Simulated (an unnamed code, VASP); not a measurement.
# HfS2 in two plane-wave programs

Wanted: the spread between two codes on one cell, functional and k mesh. The cell is taken from a series of runs on this material, whose earlier steps may have relaxed, scaled, displaced or heated it; both programs get it as it stands.

Method: plane waves, with VASP 6.6.1 beside it; PBE with D3(BJ), in the unnamed code.

**1. The starting structure**

The structure is trigonal, space group P-3m1 (No. 164). Conventional cell: a = 3.617 Å, b = 3.617 Å, c = 5.849 Å, α = 90.00°, β = 90.00°, γ = 120.00°. S has 3 Hf at 2.54 Å nearest. Nearest to Hf lie 6 S at 2.54 Å. Farther neighbours and most contacts between anions are not listed.

Coordinates:

```xyz
3
Lattice="3.6166 0.0000 0.0000 -1.8083 3.1320 0.0000 0.0000 0.0000 5.8491" Properties=species:S:1:pos:R:3 pbc="T T T"
S     1.8083    1.0440    4.3948
S     0.0000    2.0880    1.4543
Hf    0.0000    0.0000    0.0000
```

**2. VASP: zone-centre phonons, PBE with D3(BJ)**

Second derivatives magnify differences that forces hide, and they need a tight electronic threshold.

Lines of VASP's logs that name or quote its potential files are left out.

Input file INCAR:

```
SYSTEM = HfS2
PREC = Accurate
ENCUT = 500
EDIFF = 1E-08
NELM = 120
ISMEAR = 0
SIGMA = 0.01
LREAL = .FALSE.
ALGO = Normal
GGA = PE
IVDW = 12
NBANDS = 17
LASPH = .TRUE.
LORBIT = 11
LWAVE = .FALSE.
LCHARG = .FALSE.
ISIF = 2
IBRION = 6
NFREE = 2
POTIM = 0.015
NSW = 1
GGA_COMPAT = .FALSE.
EFERMI = MIDGAP
KPAR = 2
```

Input file POSCAR:

```
HfS2
1.0
    3.6165533024      0.0000000000      0.0000000000
   -1.8082766512      3.1320270341      0.0000000000
    0.0000000000      0.0000000000      5.8491383341
S Hf
2 1
Direct
    0.6666666667      0.3333333333      0.7513600839
    0.3333333333      0.6666666667      0.2486399161
    0.0000000000      0.0000000000      0.0000000000
```

Input file KPOINTS:

```
Automatic mesh
0
Gamma
9 9 6
0 0 0
```

Potentials, in the order of the species: S and Hf_pv (PBE family, release 64).

Command:

```
> mpirun -np 2 vasp_std
```

Numbers of over 12 decimals in the logs are rounded to 6 here.

Output:

```text
[banner, memory and clock lines left out]
running    2 mpi-ranks, on    1 nodes
 distrk:  each k-point on    1 cores,    2 groups
 distr:  one band on    1 cores,    1 groups

 POSCAR found type information on POSCAR S Hf
 POSCAR found :  2 types and       3 ions
 LDA part: xc-table for (Slater+PW92), standard interpolation
 POSCAR, INCAR and KPOINTS ok, starting setup
 FFT: planning ... GRIDC
 FFT: planning ... GRID_SOFT
 FFT: planning ... GRID
 WAVECAR not read
 entering main loop
       N       E                     dE             d eps       ncg     rms          rms(c)
DAV:   1     0.910804231268E+02    0.91080E+02   -0.10930E+04  2108   0.112E+03
DAV:   2    -0.195152245647E+02   -0.11060E+03   -0.10787E+03  2771   0.241E+02
DAV:   3    -0.246152930806E+02   -0.51001E+01   -0.50858E+01  2767   0.456E+01
DAV:   4    -0.246765696539E+02   -0.61277E-01   -0.61242E-01  2936   0.579E+00
DAV:   5    -0.246778153165E+02   -0.12457E-02   -0.12455E-02  2968   0.761E-01    0.494E+01
DAV:   6    -0.229811139437E+02    0.16967E+01   -0.47247E+00  2422   0.105E+01    0.368E+01
DAV:   7    -0.229394754135E+02    0.41639E-01   -0.16284E+00  2901   0.743E+00    0.349E+00
DAV:   8    -0.228864347848E+02    0.53041E-01   -0.24136E-01  2540   0.284E+00    0.178E+00
DAV:   9    -0.228829335554E+02    0.35012E-02   -0.28426E-02  2758   0.993E-01    0.687E-01
DAV:  10    -0.228830810214E+02   -0.14747E-03   -0.30811E-03  2680   0.301E-01    0.334E-01
DAV:  11    -0.228831460993E+02   -0.65078E-04   -0.14285E-04  2796   0.828E-02    0.204E-01
DAV:  12    -0.228831383970E+02    0.77022E-05   -0.37342E-05  2657   0.329E-02    0.289E-02
DAV:  13    -0.228831403555E+02   -0.19584E-05   -0.55416E-06  2764   0.139E-02    0.464E-03
DAV:  14    -0.228831405581E+02   -0.20263E-06   -0.54785E-07  2760   0.442E-03    0.373E-03
DAV:  15    -0.228831406039E+02   -0.45830E-07   -0.32786E-08  2882   0.981E-04    0.158E-03
DAV:  16    -0.228831406376E+02   -0.33690E-07   -0.24012E-08  2377   0.863E-04    0.496E-04
DAV:  17    -0.228831406255E+02    0.12073E-07   -0.76208E-10  1621   0.162E-04    0.676E-04
DAV:  18    -0.228831406227E+02    0.28401E-08   -0.22281E-10  1266   0.835E-05
   1 F= -.23882768E+02 E0= -.23882768E+02  d E =0.000000E+00
[... from here on, the cycles between the ionic steps are left out ...]
   2 F= -.23882234E+02 E0= -.23882234E+02  d E =0.000000E+00
   3 F= -.23882234E+02 E0= -.23882234E+02  d E =0.000000E+00
   4 F= -.23882630E+02 E0= -.23882630E+02  d E =0.000000E+00
   5 F= -.23880590E+02 E0= -.23880590E+02  d E =0.000000E+00
   6 F= -.23882353E+02 E0= -.23882353E+02  d E =0.000000E+00
   7 F= -.23882353E+02 E0= -.23882353E+02  d E =0.000000E+00
   8 F= -.23880975E+02 E0= -.23880975E+02  d E =0.000000E+00
 Finite differences progress:
  Degree of freedom:   4/  4
  Displacement:        1/  2
  Total:               7/  8
 bond charge predicted
       N       E                     dE             d eps       ncg     rms          rms(c)
DAV:   1    -0.228686274202E+02    0.12718E-01   -0.25924E+00  2117   0.124E+01    0.952E-01
DAV:   2    -0.228814131207E+02   -0.12786E-01   -0.15069E-01  2564   0.268E+00    0.423E-01
DAV:   3    -0.228814523069E+02   -0.39186E-04   -0.22862E-03  2788   0.395E-01    0.238E-01
DAV:   4    -0.228813554699E+02    0.96837E-04   -0.31766E-04  2895   0.104E-01    0.133E-01
DAV:   5    -0.228813428288E+02    0.12641E-04   -0.11114E-04  2677   0.742E-02    0.696E-02
DAV:   6    -0.228813446411E+02   -0.18123E-05   -0.92824E-06  2872   0.218E-02    0.400E-02
DAV:   7    -0.228813457316E+02   -0.10906E-05   -0.10778E-05  2313   0.168E-02    0.168E-02
DAV:   8    -0.228813453164E+02    0.41527E-06   -0.15062E-06  2314   0.695E-03    0.837E-03
DAV:   9    -0.228813453275E+02   -0.11142E-07   -0.37353E-07  2608   0.318E-03    0.275E-03
DAV:  10    -0.228813453370E+02   -0.94740E-08   -0.11879E-08  1987   0.698E-04
   9 F= -.23880975E+02 E0= -.23880975E+02  d E =0.000000E+00
 Finite differences progress:
  Degree of freedom:   4/  4
  Displacement:        2/  2
  Total:               8/  8
```

Parts of OUTCAR (step 2):

```text
ion  position               nearest neighbor table
   1  0.667  0.333  0.751-   3 2.54   3 2.54   3 2.54
   2  0.333  0.667  0.249-   3 2.54   3 2.54   3 2.54
   3  0.000  0.000  0.000-   1 2.54   2 2.54   1 2.54   2 2.54   1 2.54   2 2.54

  LATTYP: Found a hexagonal cell.
 ALAT       =     3.6165533024
 C/A-ratio  =     1.6173239671

 Subroutine GETGRP returns: Found 12 space group operations
 (whereof 12 operations were pure point group operations)

The static configuration has the point symmetry D_3d.

 Found     62 irreducible k-points:

   k-points           NKPTS =     62   k-points in BZ     NKDIM =     62   number of bands    NBANDS=     17

   dimension x,y,z NGX =    28 NGY =   28 NGZ =   48
   dimension x,y,z NGXF=    56 NGYF=   56 NGZF=   96

   ENCUT  =  500.0 eV  36.75 Ry    6.06 a.u.   6.59  6.59 10.66*2*pi/ulx,y,z

   NELECT =      22.0000    total number of electrons

 k-points in reciprocal lattice and weights: Automatic mesh
   0.00000000  0.00000000  0.00000000       0.002
   0.11111111  0.00000000  0.00000000       0.012
   0.22222222  0.00000000  0.00000000       0.012
   0.33333333  0.00000000  0.00000000       0.012
   0.44444444  0.00000000  0.00000000       0.012
   0.11111111  0.11111111  0.00000000       0.012
   0.22222222  0.11111111  0.00000000       0.025
   0.33333333  0.11111111  0.00000000       0.025
   0.44444444  0.11111111  0.00000000       0.012
[...]
0.33333333  0.22222222  0.50000000       0.025
   0.33333333  0.33333333  0.50000000       0.004

 Edisp (eV)   -0.99963

 average (electrostatic) potential at core
       1 -87.1415       2 -87.0719       3 -39.1342

 E-fermi :   3.9459

 k-point     1 :       0.0000    0.0000    0.0000
  band No.  band energies     occupation
    ...
      7       0.6561      2.00000
      8       0.6561      2.00000
      9       3.3356      2.00000
     10       3.3356      2.00000
     11       3.4416      2.00000
     12       5.3894      0.00000
     13       5.3894      0.00000
     14       5.9514      0.00000
     15       8.7448      0.00000
     16       8.7448      0.00000
    ...

 k-point     2 :       0.1111    0.0000    0.0000
  band No.  band energies     occupation
    ...
      7       0.4897      2.00000
      8       0.7296      2.00000
      9       2.4705      2.00000
     10       2.9988      2.00000
     11       3.4321      2.00000
     12       5.3801      0.00000
     13       5.7904      0.00000
     14       6.1753      0.00000
     15       8.3956      0.00000
     16       8.7391      0.00000
    ...

 k-point     3 :       0.2222    0.0000    0.0000
  band No.  band energies     occupation
    ...
      7       0.2255      2.00000
      8       0.8866      2.00000
      9       1.0240      2.00000
     10       2.4726      2.00000
     11       3.0668      2.00000
     12       5.0752      0.00000
     13       6.4579      0.00000
     14       6.6846      0.00000
     15       8.7304      0.00000
     16       8.9295      0.00000
    ...

 Edisp (eV)   -0.99963

  Total      -0.49248    -0.49248    -0.45258     0.00000     0.00000    -0.00000
  in kB     -11.90931   -11.90931   -10.94443     0.00000     0.00000    -0.00000
  external pressure =      -11.59 kB  Pullay stress =        0.00 kB

  energy-cutoff  :      500.00
  volume of cell :       66.25
      direct lattice vectors                 reciprocal lattice vectors
     3.616553302  0.000000000  0.000000000     0.276506363  0.159641023  0.000000000
    -1.808276651  3.132027034  0.000000000     0.000000000  0.319282046  0.000000000
     0.000000000  0.000000000  5.849138334     0.000000000  0.000000000  0.170965353

 POSITION                                       TOTAL-FORCE (eV/Angst)
 -----------------------------------------------------------------------------------
      1.80828      1.04401      4.39481         0.000000      0.000000     -0.052497
     -0.00000      2.08802      1.45433        -0.000000     -0.000000     -0.186671
      0.00000      0.00000     -0.01500        -0.000000     -0.000000      0.239168
 -----------------------------------------------------------------------------------
    total drift:                                0.000001     -0.000000      0.000286

  FREE ENERGIE OF THE ION-ELECTRON SYSTEM (eV)
  ---------------------------------------------------
  free  energy   TOTEN  =       -23.8809747185 eV

  energy  without entropy=      -23.8809747185  energy(sigma->0) =      -23.88097472

 Eigenvectors and eigenvalues of the dynamical matrix
 ----------------------------------------------------

   1 f  =    9.809403 THz    61.634300 2PiTHz  327.206480 cm-1    40.568415 meV
             X         Y         Z           dx          dy          dz
      1.808277  1.044009  4.394809    -0.000000   -0.000000   -0.707107
     -0.000000  2.088018  1.454329     0.000000    0.000000    0.707107
      0.000000  0.000000  0.000000     0.000000    0.000000   -0.000000

   2 f  =    9.084735 THz    57.081074 2PiTHz  303.034142 cm-1    37.571428 meV
             X         Y         Z           dx          dy          dz
      1.808277  1.044009  4.394809    -0.000000   -0.000000   -0.606434
     -0.000000  2.088018  1.454329    -0.000000   -0.000000   -0.606434
      0.000000  0.000000  0.000000    -0.000000    0.000000    0.514272

   3 f  =    7.633317 THz    47.961543 2PiTHz  254.620037 cm-1    31.568847 meV
             X         Y         Z           dx          dy          dz
      1.808277  1.044009  4.394809    -0.000002    0.707107   -0.000000
     -0.000000  2.088018  1.454329     0.000002   -0.707107    0.000000
      0.000000  0.000000  0.000000    -0.000000   -0.000000    0.000000

   4 f  =    7.633317 THz    47.961543 2PiTHz  254.620037 cm-1    31.568847 meV
             X         Y         Z           dx          dy          dz
      1.808277  1.044009  4.394809    -0.707107   -0.000002    0.000000
     -0.000000  2.088018  1.454329     0.707107    0.000002   -0.000000
      0.000000  0.000000  0.000000    -0.000000   -0.000000   -0.000000

   5 f  =    4.375523 THz    27.492222 2PiTHz  145.951738 cm-1    18.095701 meV
             X         Y         Z           dx          dy          dz
      1.808277  1.044009  4.394809     0.000002    0.606374    0.000000
     -0.000000  2.088018  1.454329     0.000002    0.606374    0.000000
      0.000000  0.000000  0.000000    -0.000002   -0.514413    0.000000

   6 f  =    4.375523 THz    27.492222 2PiTHz  145.951738 cm-1    18.095701 meV
             X         Y         Z           dx          dy          dz
      1.808277  1.044009  4.394809    -0.606374    0.000002    0.000000
     -0.000000  2.088018  1.454329    -0.606374    0.000002   -0.000000
      0.000000  0.000000  0.000000     0.514413   -0.000002    0.000000

   7 f/i=    0.001447 THz     0.009090 2PiTHz    0.048256 cm-1     0.005983 meV
             X         Y         Z           dx          dy          dz
      1.808277  1.044009  4.394809     0.361467   -0.040645    0.000000
     -0.000000  2.088018  1.454329     0.361467   -0.040645    0.000000
      0.000000  0.000000  0.000000     0.852172   -0.095823    0.000000

   8 f/i=    0.001447 THz     0.009090 2PiTHz    0.048256 cm-1     0.005983 meV
             X         Y         Z           dx          dy          dz
      1.808277  1.044009  4.394809     0.040645    0.361467   -0.000000
     -0.000000  2.088018  1.454329     0.040645    0.361467   -0.000000
      0.000000  0.000000  0.000000     0.095823    0.852172   -0.000000

   9 f/i=    0.001508 THz     0.009476 2PiTHz    0.050306 cm-1     0.006237 meV
             X         Y         Z           dx          dy          dz
      1.808277  1.044009  4.394809     0.000000    0.000000    0.363645
     -0.000000  2.088018  1.454329     0.000000    0.000000    0.363645
      0.000000  0.000000  0.000000     0.000000    0.000000    0.857627

 ELASTIC MODULI CONTR FROM IONIC RELAXATION (kBar)
 Direction    XX          YY          ZZ          XY          YZ          ZX
 --------------------------------------------------------------------------------
 XX        -450.2126   -300.3810   -619.8570     -0.0000    232.1480      0.0000
 YY        -300.3810   -450.2126   -619.8570      0.0000   -232.1480     -0.0000
 ZZ        -619.8570   -619.8570  -1023.7836     -0.0000      0.0000      0.0000
 XY          -0.0000      0.0000     -0.0000    -74.9158      0.0000    232.1477
 YZ         232.1480   -232.1480      0.0000      0.0000   -719.3766     -0.0000
 ZX           0.0000     -0.0000      0.0000    232.1477     -0.0000   -719.3753
 --------------------------------------------------------------------------------

 total charge
# of ion       s       p       d       tot
------------------------------------------
    1        1.343   2.428   0.000   3.771
    2        1.343   2.428   0.000   3.771
    3        0.311   6.527   1.439   8.277
--------------------------------------------------
tot          2.996  11.383   1.439  15.818

[... 3 further parts left out ...]
```

CONTCAR:

```
HfS2
   1.00000000000000
     3.6165533023999998    0.0000000000000000    0.0000000000000000
    -1.8082766511999999    3.1320270341000001    0.0000000000000000
     0.0000000000000000    0.0000000000000000    5.8491383341000001
  S               Hf
     2     1
Direct
     0.6666666667000030    0.3333333332999970    0.7513600839000034
     0.3333333332999970    0.6666666667000030    0.2486399160999966
     0.0000000000000000    0.0000000000000000   -0.0025644802949096
```

The last energy, forces, stress and levels in OUTCAR belong to the last displaced cell, not to the cell of POSCAR.

Levels, forces or a CONTCAR printed for this step are those of its last displaced cell, not of the structure at rest.

(Part 1 of 2 ends here.)

[Lines on the potential files, build, host, timing and source positions are cut from VASP's logs without a mark.]

[Logs are printed without paths, hosts, clocks, repeated set-up lines and the standing remarks that a program may print on its own settings, such as how far it seeks lower states.]

[Hosts, paths, dates, database ids (printed as entryN), source tags and the programs' standing remarks are cut or masked in the printed files.]

[VASP runs that did not converge can be left out without a line of their own.]
